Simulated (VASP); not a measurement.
# Sc3SnB (Pm-3m) in VASP: further runs

Sc3SnB is run at these levels: PBEsol+D3(BJ), LDA, PBEsol; tasks: single point, relaxation of cell and atoms.

All numbers are computed with VASP 6.6.1; they aren't measurements. Logs are shortened: lines on timing, memory, paths and dates and some standing lists are left out, and cuts for length are marked.

## (1) The cell of the first run

The structure is cubic, space group Pm-3m (No. 221). The conventional cell has a = 4.545 Å, b = 4.545 Å, c = 4.545 Å, α = 90.00°, β = 90.00°, γ = 90.00°. Within 3.0 Å of Sc (site symmetry 4/mmm) lie 2 B at 2.27 Å. Within 4.2 Å of Sn (site symmetry m-3m) lie 12 Sc at 3.21 Å and 8 B at 3.94 Å. Within 3.0 Å of B (site symmetry m-3m) lie 6 Sc at 2.27 Å.

## (2) Single point, PBEsol+D3(BJ)

The input, INCAR:

```
SYSTEM = Sc3SnB
PREC = Accurate
ENCUT = 520
EDIFF = 1E-7
ISMEAR = 1
SIGMA = 0.01
LREAL = .FALSE.
LASPH = .TRUE.
NELM = 60
ALGO = Normal
ISIF = 2
LWAVE = .FALSE.
LCHARG = .FALSE.
GGA = PS
IVDW = 12
NBANDS = 33
```

The input, KPOINTS:

```
Automatic mesh
0
Gamma
  4 4 4
  0.5 0.5 0.5
```

The input, POSCAR:

```
Sc3SnB
1.0
    4.5448154301      0.0000000000      0.0000000000
    0.0000000000      4.5448154301      0.0000000000
    0.0000000000      0.0000000000      4.5448154301
Sc Sn B
3 1 1
Direct
    0.0000000000      0.5000000000      0.5000000000
    0.5000000000      0.0000000000      0.5000000000
    0.5000000000      0.5000000000      0.0000000000
    0.0000000000      0.0000000000      0.0000000000
    0.5000000000      0.5000000000      0.5000000000
```

Potentials or basis: VASP PAW PBE potentials, release 64 (Sc_sv, Sn_d, B).

Launch:

```console
$ cat potpaw_PBE.64/Sc_sv/POTCAR potpaw_PBE.64/Sn_d/POTCAR potpaw_PBE.64/B/POTCAR > POTCAR
$ mpirun -np 1 vasp_std > vasp.out
```

OUTCAR:

```text
SYSTEM = Sc3SnB
   PREC = Accurate
   ENCUT = 520
   EDIFF = 1E-7
   ISMEAR = 1
   LREAL = .FALSE.
   LASPH = .TRUE.
   NELM = 60
   ISIF = 2
   GGA = PS
   IVDW = 12
 IVDW          = 12

 ion  position               nearest neighbor table
   1  0.000  0.500  0.500-   5 2.27   5 2.27   4 3.21   2 3.21   3 3.21   4 3.21   2 3.21   4 3.21
                             4 3.21   2 3.21   3 3.21   3 3.21   3 3.21   2 3.21
   2  0.500  0.000  0.500-   5 2.27   5 2.27   4 3.21   1 3.21   3 3.21   4 3.21   1 3.21   3 3.21
                             3 3.21   3 3.21   1 3.21   4 3.21   4 3.21   1 3.21
   3  0.500  0.500  0.000-   5 2.27   5 2.27   4 3.21   1 3.21   1 3.21   2 3.21   2 3.21   2 3.21
                             4 3.21   2 3.21   1 3.21   4 3.21   1 3.21   4 3.21
   4  0.000  0.000  0.000-   1 3.21   2 3.21   3 3.21   1 3.21   2 3.21   1 3.21   3 3.21   1 3.21
                             2 3.21   3 3.21   2 3.21   3 3.21
   5  0.500  0.500  0.500-   1 2.27   2 2.27   3 2.27   3 2.27   2 2.27   1 2.27

  LATTYP: Found a simple cubic cell.
 ALAT       =     4.5448154301

  Lattice vectors:

 A1 = (   4.5448154301,   0.0000000000,   0.0000000000)
 A2 = (   0.0000000000,   4.5448154301,   0.0000000000)
 A3 = (   0.0000000000,   0.0000000000,   4.5448154301)

Analysis of symmetry for initial positions (statically):
=====================================================================
 Subroutine PRICEL returns:
 Original cell was already a primitive cell.

 Routine SETGRP: Setting up the symmetry group for a
 simple cubic supercell.

 Subroutine GETGRP returns: Found 48 space group operations
 (whereof 48 operations were pure point group operations)
 out of a pool of 48 trial point group operations.

The static configuration has the point symmetry O_h .

Analysis of symmetry for dynamics (positions and initial velocities):
=====================================================================
 Subroutine PRICEL returns:
 Original cell was already a primitive cell.

 Routine SETGRP: Setting up the symmetry group for a
 simple cubic supercell.

 Subroutine GETGRP returns: Found 48 space group operations
 (whereof 48 operations were pure point group operations)
 out of a pool of 48 trial point group operations.

The dynamic configuration has the point symmetry O_h .

 Subroutine INISYM returns: Found 48 space group operations
 (whereof 48 operations are pure point group operations),
 and found     1 'primitive' translations

----------------------------------------------------------------------------------------

                                     Primitive cell

  volume of cell :      93.8747

  direct lattice vectors                    reciprocal lattice vectors
[... 78 lines left out ...]
   ISIF   =      2    stress and relaxation
   ISYM   =      2    0-nonsym 1-usesym 2-fastsym
   POTIM  = 0.5000    time-step for ionic-motion
   TEBEG  =    0.0;   TEEND  =   0.0 temperature during run
   PSTRESS=    0.0 pullay stress
   NELECT =      50.0000    total number of electrons
   NUPDOWN=      -1.0000    fix difference up-down
   EMIN   =  10.00;   EMAX   =-10.00  energy-range for DOS
   EFERMI =   0.00;   METHOD = LEGACY
   ISMEAR =     1;   SIGMA  =   0.01  broadening in eV -4-tet -1-fermi 0-gaus
   EFERMI_NEDOS =   21; number of points for ismear=-14 and -15
   IALGO  =     38    algorithm
   IMIX   =      4    mixing-type and parameters
     AMIX     =   0.40;   BMIX     =  1.00
     AMIX_MAG =   1.60;   BMIX_MAG =  1.00
  volume/ion in A,a.u.               =      18.77       126.70
  Fermi-wavevector in a.u.,A,eV,Ry     =   1.327034  2.507730 23.960106  1.761018
  Thomas-Fermi vector in A             =   2.456376
   LORBIT       =      0    0 simple, 1 ext, 2 COOP (PROOUT), +10 PAW based schemes
   GGA     = PS    functional components
   LHFCALC =     F    Hartree Fock is set to
   AEXX    =    0.0000 exact exchange contribution
   IVDW    =    12    specifies the selected vdW correction
   LEPSILON=     F    determine dielectric tensor
   LRPA    =     F    only Hartree local field effects (RPA)
 non-spin polarized calculation
 Methfessel and Paxton  Order N= 1 SIGMA  =   0.01
  energy-cutoff  :      520.00
  volume of cell :       93.87
 maximum number of plane-waves:      2536
 NGX is ok and might be reduce to    36
   NGX = 17   NGY = 17   NGZ = 17

 number of electron      50.0000032 magnetization

 Free energy of the ion-electron system (eV)
  ---------------------------------------------------
  ext. energy  EPLUGINS =         0.00000000
  ---------------------------------------------------
  free energy    TOTEN  =       -34.25001724 eV

  energy without entropy =      -34.25001724  energy(sigma->0) =      -34.25001724

 E-fermi :   5.5568     XC(G=0): -10.8340

 val. band max:        5.4713935030   @ k =   0.1250   0.1250   0.1250
 cond. band min:       5.7723571381   @ k =   0.1250   0.1250   0.1250
 fundamental gap:      0.3009636351
 Fermi energy:         5.5568011583

 k-point     1 :       0.1250    0.1250    0.1250
  band No.  band energies     occupation
      1     -43.1034      2.00000
      2     -43.0355      2.00000
      3     -43.0355      2.00000
      4     -22.0301      2.00000
      5     -21.9947      2.00000
      6     -21.9947      2.00000
[... 133 lines left out ...]
     32       8.6270      0.00000
     33       8.6400      0.00000

------------------------ aborting loop because EDIFF is reached ----------------------------------------

 Edisp (eV)   -2.00698

 E8    (eV) :    -1.4009

  FORCE on cell =-STRESS in cart. coord.  units (eV):
  Direction    XX          YY          ZZ          XY          YZ          ZX
  --------------------------------------------------------------------------------------
  -------------------------------------------------------------------------------------
  Total       0.07875     0.07875     0.07875     0.00000    -0.00000     0.00000
  in kB       1.34406     1.34406     1.34406     0.00000    -0.00000     0.00000
  external pressure =        1.34 kB  Pullay stress =        0.00 kB

 VOLUME and BASIS-vectors are now :
 -----------------------------------------------------------------------------
  energy-cutoff  :      520.00
  volume of cell :       93.87
      direct lattice vectors                 reciprocal lattice vectors
     4.544815430  0.000000000  0.000000000     0.220030938  0.000000000  0.000000000
     0.000000000  4.544815430  0.000000000     0.000000000  0.220030938  0.000000000
     0.000000000  0.000000000  4.544815430     0.000000000  0.000000000  0.220030938

 POSITION                                       TOTAL-FORCE (eV/Angst)
 -----------------------------------------------------------------------------------
      0.00000      2.27241      2.27241         0.000000      0.000000      0.000000
      2.27241      0.00000      2.27241         0.000000      0.000000      0.000000
      2.27241      2.27241      0.00000         0.000000      0.000000      0.000000
      0.00000      0.00000      0.00000         0.000000      0.000000      0.000000
      2.27241      2.27241      2.27241         0.000000      0.000000      0.000000
 -----------------------------------------------------------------------------------
    total drift:                                0.000000      0.000000      0.000000

  FREE ENERGIE OF THE ION-ELECTRON SYSTEM (eV)
  ---------------------------------------------------
  free  energy   TOTEN  =       -36.2569932080 eV

  energy  without entropy=      -36.2569932080  energy(sigma->0) =      -36.25699321
```

OSZICAR:

```text
N       E                     dE             d eps       ncg     rms          rms(c)
DAV:   1     0.880289113582E+03    0.88029E+03   -0.22789E+04   264   0.189E+03
DAV:   2     0.620292208074E+02   -0.81826E+03   -0.80226E+03   336   0.718E+02
DAV:   3    -0.375573286050E+02   -0.99587E+02   -0.93517E+02   404   0.293E+02
DAV:   4    -0.428951254140E+02   -0.53378E+01   -0.53053E+01   415   0.670E+01
DAV:   5    -0.430295611906E+02   -0.13444E+00   -0.13446E+00   432   0.125E+01    0.183E+01
DAV:   6    -0.343932983835E+02    0.86363E+01   -0.41858E+01   375   0.357E+01    0.468E+00
DAV:   7    -0.343354750011E+02    0.57823E-01   -0.13181E+00   416   0.873E+00    0.259E+00
DAV:   8    -0.342578909240E+02    0.77584E-01   -0.23172E-01   368   0.328E+00    0.510E-01
DAV:   9    -0.342499216814E+02    0.79692E-02   -0.48969E-02   400   0.141E+00    0.170E-01
DAV:  10    -0.342500185086E+02   -0.96827E-04   -0.46889E-03   384   0.610E-01    0.724E-02
DAV:  11    -0.342500183419E+02    0.16677E-06   -0.30743E-04   424   0.175E-01    0.309E-02
DAV:  12    -0.342500182515E+02    0.90340E-07   -0.35978E-05   392   0.692E-02    0.692E-03
DAV:  13    -0.342500178666E+02    0.38487E-06   -0.67694E-06   408   0.206E-02    0.246E-03
DAV:  14    -0.342500173202E+02    0.54642E-06   -0.72750E-07   312   0.765E-03    0.758E-04
DAV:  15    -0.342500172143E+02    0.10597E-06   -0.96686E-08   224   0.322E-03    0.260E-04
DAV:  16    -0.342500172393E+02   -0.25090E-07   -0.24261E-08   192   0.252E-03
   1 F= -.36256993E+02 E0= -.36256993E+02  d E =0.213742E-32
```

Wall time 23 s (1 thread of Intel Xeon Platinum 8259CL at 2.50GHz (Skylake/Cascade Lake), shared host); peak memory 0.21 GiB.

What came out:

```yaml
Free_energy: -36.2570 eV
Pressure: 0.1 GPa
Band_gap_on_the_k_mesh: 0.30 eV
Dispersion_energy_per_atom: -0.401 eV
```

Caveat: the PAW data sets were made with another functional, which shifts forces and pressure a little; spin-orbit coupling is left out, which moves the levels of the heavy elements; a shifted mesh leaves out Γ, where band edges can lie. A k mesh can miss the band edges.

## (3) Single point, LDA

This run uses another cell than the first one, of 18.85 Å³/atom.

The input, INCAR:

```
SYSTEM = Sc3SnB
  PREC = Accurate
  ENCUT = 520
  EDIFF = 1E-6
  ISMEAR = 1
  SIGMA = 0.01
  LREAL = .FALSE.
  LASPH = .TRUE.
  NELM = 60
  ALGO = Normal
  ISIF = 2
  LWAVE = .FALSE.
  LCHARG = .FALSE.
  NBANDS = 33
```

KPOINTS is that of step 2.

POSCAR, as its differences from that of step 2:

```diff
@@ -2,5 +2,5 @@
 1.0
-    4.5448154301      0.0000000000      0.0000000000
-    0.0000000000      4.5448154301      0.0000000000
-    0.0000000000      0.0000000000      4.5448154301
+    4.5507027732      0.0000000000      0.0000000000
+    0.0000000000      4.5507027732      0.0000000000
+    0.0000000000      0.0000000000      4.5507027732
 Sc Sn B
```

Potentials or basis: VASP PAW LDA potentials, release 64 (Sc_sv, Sn_d, B).

Launch:

```console
$ cat potpaw_LDA.64/Sc_sv/POTCAR potpaw_LDA.64/Sn_d/POTCAR potpaw_LDA.64/B/POTCAR > POTCAR
$ mpirun -np 1 vasp_std > vasp.out
```

OUTCAR:

```text
SYSTEM = Sc3SnB
   PREC = Accurate
   ENCUT = 520
   EDIFF = 1E-6
   ISMEAR = 1
   LREAL = .FALSE.
   LASPH = .TRUE.
   NELM = 60
   ISIF = 2

 ion  position               nearest neighbor table
   1  0.000  0.500  0.500-   5 2.28   5 2.28   4 3.22   2 3.22   3 3.22   4 3.22   2 3.22   4 3.22
                             4 3.22   2 3.22   3 3.22   3 3.22   3 3.22   2 3.22
   2  0.500  0.000  0.500-   5 2.28   5 2.28   4 3.22   1 3.22   3 3.22   4 3.22   1 3.22   3 3.22
                             3 3.22   3 3.22   1 3.22   4 3.22   4 3.22   1 3.22
   3  0.500  0.500  0.000-   5 2.28   5 2.28   4 3.22   1 3.22   1 3.22   2 3.22   2 3.22   2 3.22
                             4 3.22   2 3.22   1 3.22   4 3.22   1 3.22   4 3.22
   4  0.000  0.000  0.000-   1 3.22   2 3.22   3 3.22   1 3.22   2 3.22   1 3.22   3 3.22   1 3.22
                             2 3.22   3 3.22   2 3.22   3 3.22
   5  0.500  0.500  0.500-   1 2.28   2 2.28   3 2.28   3 2.28   2 2.28   1 2.28

  LATTYP: Found a simple cubic cell.
 ALAT       =     4.5507027732

  Lattice vectors:

 A1 = (   4.5507027732,   0.0000000000,   0.0000000000)
 A2 = (   0.0000000000,   4.5507027732,   0.0000000000)
[... 163 lines left out ...]

 val. band max:        5.3429345964   @ k =   0.1250   0.1250   0.1250
 cond. band min:       5.6361777690   @ k =   0.1250   0.1250   0.1250
 fundamental gap:      0.2932431726
 Fermi energy:         5.4166848262

 k-point     1 :       0.1250    0.1250    0.1250
  band No.  band energies     occupation
      1     -42.8700      2.00000
      2     -42.8009      2.00000
      3     -42.8009      2.00000
      4     -22.0461      2.00000
      5     -22.0105      2.00000
      6     -22.0105      2.00000
[... 133 lines left out ...]
     32       8.4317      0.00000
     33       8.6495      0.00000

------------------------ aborting loop because EDIFF is reached ----------------------------------------

  FORCE on cell =-STRESS in cart. coord.  units (eV):
  Direction    XX          YY          ZZ          XY          YZ          ZX
  --------------------------------------------------------------------------------------
  -------------------------------------------------------------------------------------
  Total        0.1473249      0.1473249      0.1473249     -0.0000000     -0.0000000      0.0000000
  in kB        2.5046748      2.5046748      2.5046748     -0.0000000     -0.0000000      0.0000000
  external PRESSURE =       2.5046748 kB  Pullay stress =       0.0000000 kB

 VOLUME and BASIS-vectors are now :
 -----------------------------------------------------------------------------
  energy-cutoff  :      520.00
  volume of cell :       94.24
      direct lattice vectors                 reciprocal lattice vectors
     4.550702773  0.000000000  0.000000000     0.219746279  0.000000000  0.000000000
     0.000000000  4.550702773  0.000000000     0.000000000  0.219746279  0.000000000
     0.000000000  0.000000000  4.550702773     0.000000000  0.000000000  0.219746279

 POSITION                                       TOTAL-FORCE (eV/Angst)
 -----------------------------------------------------------------------------------
      0.00000      2.27535      2.27535         0.000000      0.000000      0.000000
      2.27535      0.00000      2.27535         0.000000      0.000000      0.000000
      2.27535      2.27535      0.00000         0.000000      0.000000      0.000000
      0.00000      0.00000      0.00000         0.000000      0.000000      0.000000
      2.27535      2.27535      2.27535         0.000000      0.000000      0.000000
 -----------------------------------------------------------------------------------
    total drift:                                0.000000      0.000000      0.000000

  FREE ENERGIE OF THE ION-ELECTRON SYSTEM (eV)
  ---------------------------------------------------
  free  energy   TOTEN  =       -35.3454010046 eV

  energy  without entropy=      -35.3454010046  energy(sigma->0) =      -35.34540100
```

It took 17 s on 1 thread of Intel Xeon Platinum 8259CL at 2.50GHz (Skylake/Cascade Lake), shared host; peak memory 0.17 GiB.

What came out:

```
Free energy            : -35.3454 eV
Pressure               : 0.3 GPa
Band gap on the k mesh : 0.29 eV
```

Caveat: spin-orbit coupling is left out, which moves the levels of the heavy elements; a shifted mesh leaves out Γ, where band edges can lie. A k mesh can miss the band edges.

(Continued in part 2 of 3.)
